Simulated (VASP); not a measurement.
# NaSi11HN16 (a cell with a defect) in VASP: settings compared, part 2 of 2

VASP 6.6.1.

### 3 Single point, PBE

INCAR reads:

```
  ALGO = Normal
  EDIFF = 1E-6
  ENCUT = 520
  GGA = PE
  GGA_COMPAT = False
  ISIF = 2
  ISMEAR = 0
  LASPH = True
  LCHARG = True
  LELF = True
  LREAL = False
  LVHAR = True
  LWAVE = False
  NBANDS = 86
  NELM = 120
  PREC = Accurate
  SIGMA = 0.01
```

KPOINTS reads:

```
Automatic mesh
0
Gamma
  1 1 1
  0.25 0.25 0.25
```

POSCAR reads:

```
NaSi11HN16
1.0
    7.6633883300      0.0000000000      0.0000000000
   -3.8316941700      6.6366889800      0.0000000000
    0.0000000000      0.0000000000      5.8522780000
Si N Na H
11 16 1 1
Direct
    0.2373854376      0.8300459727      0.3832228580
    0.4155113355      0.2046266574      0.1248487930
    0.8311693916      0.5905100922      0.1224446811
    0.1712149545      0.4245067377      0.3520958404
    0.5978105231      0.7620308243      0.3678499818
    0.7722539806      0.1671922260      0.1195270323
    0.2365657304      0.8306808345      0.8591649161
    0.8406278017      0.5999756437      0.6221863636
    0.1727546292      0.4226730923      0.8804862945
    0.5972194856      0.7617469423      0.8705345519
    0.7927869500      0.1677969395      0.6180390639
    0.3420987626      0.6748898516      0.3684862921
    0.6679197255      0.3243013082      0.1233283732
    0.9738193435      0.6653554956      0.3696090826
    0.3049090836      0.9559678133      0.1216896404
    0.6771677520      0.6976475033      0.1197800624
    0.3104150095      0.3215033828      0.2563933752
    0.0160692745      0.3607847516      0.1151148976
    0.7202446630      0.0262568393      0.3685577080
    0.3411696487      0.6741946042      0.8657378215
    0.7072151228      0.3381437050      0.6358398959
    0.9741520623      0.6740564857      0.8758810679
    0.2945810576      0.9661951174      0.6207865740
    0.6641928883      0.6825911274      0.6192972229
    0.3156336296      0.3229608700      0.9790382352
    0.0599198561      0.3217369874      0.6155425589
    0.7178132777      0.0260407628      0.8685572560
    0.3834789514      0.2814195136      0.6122305493
    0.6460082568      0.3078364533      0.7975378632
```

Potentials or basis: VASP PAW PBE potentials, release 64 (Si, N, Na_pv, H).

On the command line:

```console
> cat potpaw_PBE.64/Si/POTCAR potpaw_PBE.64/N/POTCAR potpaw_PBE.64/Na_pv/POTCAR potpaw_PBE.64/H/POTCAR > POTCAR
> mpirun -np 1 vasp_std > vasp.out
```

Wall time 4.8 min (1 thread of Intel Xeon 8259CL, shared host); peak memory 0.5 GiB.

The run converged. Its results:

```yaml
Free_energy: -221.5736 eV
Pressure: 8.6 GPa
Largest_force: 0.191 eV/Å
Band_gap_on_the_k_mesh: 3.32 eV
```

Forces on the atoms (eV/Å):
```
Si  -0.086 -0.114 -0.018
Si  -0.098  0.031 -0.038
Si   0.004 -0.041  0.009
Si   0.023  0.004  0.014
Si   0.019 -0.085  0.011
Si   0.082  0.100 -0.052
Si  -0.055 -0.092  0.052
Si   0.044 -0.019 -0.056
Si   0.062 -0.020 -0.043
Si   0.025 -0.083  0.019
Si   0.061  0.072 -0.017
N   -0.017  0.013  0.069
N    0.120  0.080 -0.059
N    0.085  0.095  0.076
N   -0.006 -0.067 -0.005
N   -0.016  0.007  0.023
N   -0.024  0.062 -0.005
N   -0.130 -0.128  0.056
N   -0.044  0.071  0.016
N   -0.046  0.022  0.079
N   -0.007 -0.006 -0.092
N    0.088  0.058 -0.093
N    0.034 -0.017 -0.009
N   -0.038  0.031  0.044
N   -0.026 -0.054 -0.097
N   -0.038 -0.055  0.072
N   -0.005  0.085  0.032
Na  -0.004  0.048  0.011
H   -0.007  0.001  0.002
```

Stress tensor (GPa, compression positive):
```
11.62 -1.74 -0.46
-1.74  9.97  0.26
-0.46  0.26  4.09
```

Levels at points of the mesh, in eV from the valence-band top:
```
           k point  band 64  band 65  band 66  band 67  band 68  band 69
(0.25, 0.25, 0.25)    -0.76    -0.51     0.00     3.38     4.60     4.88
```

### 4 Single point, LDA

INCAR reads:

```
SYSTEM = NaSi11HN16
PREC = Accurate
ENCUT = 520
EDIFF = 1E-6
ISMEAR = -1
SIGMA = 0.01
LREAL = .False.
LASPH = .True.
NELM = 120
ALGO = Normal
ISIF = 2
LWAVE = .False.
LCHARG = .False.
GGA = CA
NELECT = 134.0
NBANDS = 86
GGA_COMPAT = .False.
```

KPOINTS is that of step 3.

POSCAR reads:

```
NaSi11HN16
1.0
    7.6633883346      0.0000000000      0.0000000000
   -3.8316941673      6.6366889768      0.0000000000
    0.0000000000      0.0000000000      5.8522779955
Si N Na H
11 16 1 1
Direct
    0.2309303398      0.8255096946      0.3707198659
    0.3947576851      0.2343065016      0.1114406621
    0.8200759355      0.5883605823      0.1244008036
    0.1819372393      0.4115008790      0.3530717039
    0.5903973372      0.7626468693      0.3681303883
    0.7690835524      0.1749063116      0.1188093819
    0.2315666887      0.8245140092      0.8722900735
    0.8458620377      0.6103660512      0.6244948691
    0.1857683236      0.4058515821      0.8669070388
    0.5920948924      0.7634331010      0.8693968682
    0.7928359606      0.1743084982      0.6187613536
    0.3359454015      0.6722999978      0.3595667224
    0.6604546747      0.3271860939      0.1232571372
    0.9672070792      0.6641287019      0.3643271244
    0.3014259592      0.9709857016      0.1215241055
    0.6787414329      0.7083152578      0.1195845240
    0.3414186903      0.3340135797      0.3267293338
    0.0239905516      0.3416416226      0.1089339915
    0.7076567488      0.0296613379      0.3691346018
    0.3364663010      0.6680227894      0.8731574821
    0.7214655465      0.3518789238      0.6509475007
    0.9691273303      0.6762750564      0.8856538002
    0.2706289326      0.9303329141      0.6218081156
    0.6791313718      0.7049127901      0.6188139331
    0.3387847387      0.3163906716      0.8796158071
    0.0485803179      0.3273213861      0.6092804071
    0.7065948746      0.0283925659      0.8680227639
    0.4174382117      0.2294370400      0.5908784450
    0.6576329249      0.3266084903      0.8116654870
```

Potentials or basis: VASP PAW LDA potentials, release 64 (Si, N, Na_pv, H).

On the command line:

```console
> cat potpaw_LDA.64/Si/POTCAR potpaw_LDA.64/N/POTCAR potpaw_LDA.64/Na_pv/POTCAR potpaw_LDA.64/H/POTCAR > POTCAR
> mpirun -np 1 vasp_std > vasp.out
```

It took 4 min on 1 thread of Intel Xeon 8259CL, shared host; peak memory 0.39 GiB.

It converged, with:

```yaml
Free_energy: -231.8712 eV
Largest_force: 0.419 eV/Å
```

Forces on the atoms (eV/Å):
```
Si  -0.044 -0.084  0.036
Si  -0.020  0.164 -0.013
Si  -0.016 -0.022 -0.013
Si   0.063  0.056  0.064
Si   0.017 -0.066 -0.002
Si   0.062  0.117 -0.042
Si  -0.087 -0.050  0.027
Si   0.009 -0.139 -0.019
Si   0.048  0.045 -0.091
Si   0.040 -0.059  0.012
Si  -0.007  0.150 -0.002
N   -0.005 -0.016  0.039
N    0.116  0.065 -0.165
N    0.070  0.092  0.100
N    0.030 -0.154 -0.013
N   -0.062 -0.067  0.025
N   -0.048  0.005 -0.262
N   -0.077 -0.120  0.108
N   -0.043  0.101 -0.010
N   -0.043 -0.016  0.078
N    0.191  0.084 -0.363
N    0.081 -0.007 -0.148
N    0.102 -0.157 -0.031
N   -0.079  0.022  0.049
N   -0.010 -0.019  0.220
N   -0.101 -0.029  0.042
N   -0.017  0.136  0.006
Na  -0.016  0.031  0.022
H   -0.154 -0.065  0.347
```

Levels at points of the mesh, in eV from the Fermi level:
```csv
k point,band 63,band 64,band 65,band 66,band 67,band 68,band 69,band 70,band 71,band 72
"(0.25, 0.25, 0.25)",-1.51,-1.32,-1.19,-0.98,-0.26,3.76,3.92,4.13,4.25,4.50
```

Caveat: the cell carries a net charge on a neutralising background, which shifts energy and pressure; the cell is charged against a uniform background, so pressure and absolute levels hang on convention.

### 5 Single point, LDA

INCAR reads:

```
PREC = Accurate
ENCUT = 520
EDIFF = 1E-6
ISMEAR = -1
SIGMA = 0.01
LREAL = F
LASPH = T
NELM = 120
ALGO = Normal
ISIF = 2
LWAVE = F
LCHARG = T
GGA = CA
LELF = T
LVHAR = T
NBANDS = 86
GGA_COMPAT = F
```

KPOINTS is that of step 4.

POSCAR reads:

```
NaSi11HN16
1.0
    7.6633883346      0.0000000000      0.0000000000
   -3.8316941673      6.6366889768      0.0000000000
    0.0000000000      0.0000000000      5.8522779955
Si N Na H
11 16 1 1
Direct
    0.2373854376      0.8300459727      0.3832228580
    0.4155113355      0.2046266574      0.1248487930
    0.8311693916      0.5905100922      0.1224446811
    0.1712149545      0.4245067377      0.3520958404
    0.5978105231      0.7620308243      0.3678499818
    0.7722539806      0.1671922260      0.1195270323
    0.2365657304      0.8306808345      0.8591649161
    0.8406278017      0.5999756437      0.6221863636
    0.1727546292      0.4226730923      0.8804862945
    0.5972194856      0.7617469423      0.8705345519
    0.7927869500      0.1677969395      0.6180390639
    0.3420987626      0.6748898516      0.3684862921
    0.6679197255      0.3243013082      0.1233283732
    0.9738193435      0.6653554956      0.3696090826
    0.3049090836      0.9559678133      0.1216896404
    0.6771677520      0.6976475033      0.1197800624
    0.3104150095      0.3215033828      0.2563933752
    0.0160692745      0.3607847516      0.1151148976
    0.7202446630      0.0262568393      0.3685577080
    0.3411696487      0.6741946042      0.8657378215
    0.7072151228      0.3381437050      0.6358398959
    0.9741520623      0.6740564857      0.8758810679
    0.2945810576      0.9661951174      0.6207865740
    0.6641928883      0.6825911274      0.6192972229
    0.3156336296      0.3229608700      0.9790382352
    0.0599198561      0.3217369874      0.6155425589
    0.7178132777      0.0260407628      0.8685572560
    0.3834789514      0.2814195136      0.6122305493
    0.6460082568      0.3078364533      0.7975378632
```

On the command line:

```console
> cat potpaw_LDA.64/Si/POTCAR potpaw_LDA.64/N/POTCAR potpaw_LDA.64/Na_pv/POTCAR potpaw_LDA.64/H/POTCAR > POTCAR
> mpirun -np 1 vasp_std > vasp.out
```

Run time: 4 min. Hardware: 1 thread of Intel Xeon 8259CL, shared host; peak memory 0.39 GiB.

Results (log left out):

```
Free energy            : -245.3239 eV
Pressure               : 0.5 GPa
Largest force          : 0.451 eV/Å
Band gap on the k mesh : 3.18 eV
```

Forces on the atoms (eV/Å):
```
Si  -0.062 -0.112 -0.054
Si  -0.109  0.044 -0.027
Si   0.003 -0.039  0.015
Si   0.081  0.022  0.003
Si  -0.006 -0.085  0.005
Si   0.074  0.160 -0.040
Si  -0.036 -0.086  0.083
Si   0.016 -0.101 -0.070
Si   0.113  0.005 -0.030
Si  -0.001 -0.088  0.018
Si   0.010  0.102 -0.028
N   -0.045 -0.018  0.057
N    0.132  0.045 -0.158
N    0.092  0.069  0.090
N    0.005 -0.035 -0.005
N   -0.065 -0.035  0.022
N   -0.058  0.144 -0.356
N   -0.032 -0.172  0.056
N   -0.089  0.085  0.004
N   -0.066 -0.009  0.096
N    0.255  0.148 -0.341
N    0.100 -0.006 -0.113
N    0.083 -0.246 -0.005
N   -0.043  0.086  0.052
N   -0.079  0.021  0.269
N   -0.120  0.058  0.072
N   -0.059  0.122  0.036
Na   0.031 -0.009  0.002
H   -0.125 -0.071  0.347
```

Stress tensor (GPa, compression positive):
```
 3.79 -1.66 -0.52
-1.66  2.05  0.22
-0.52  0.22 -4.29
```

Levels at points of the mesh, in eV from the valence-band top:
```
           k point  band 64  band 65  band 66  band 67  band 68  band 69
(0.25, 0.25, 0.25)    -0.75    -0.52     0.00     3.25     4.46     4.73
```
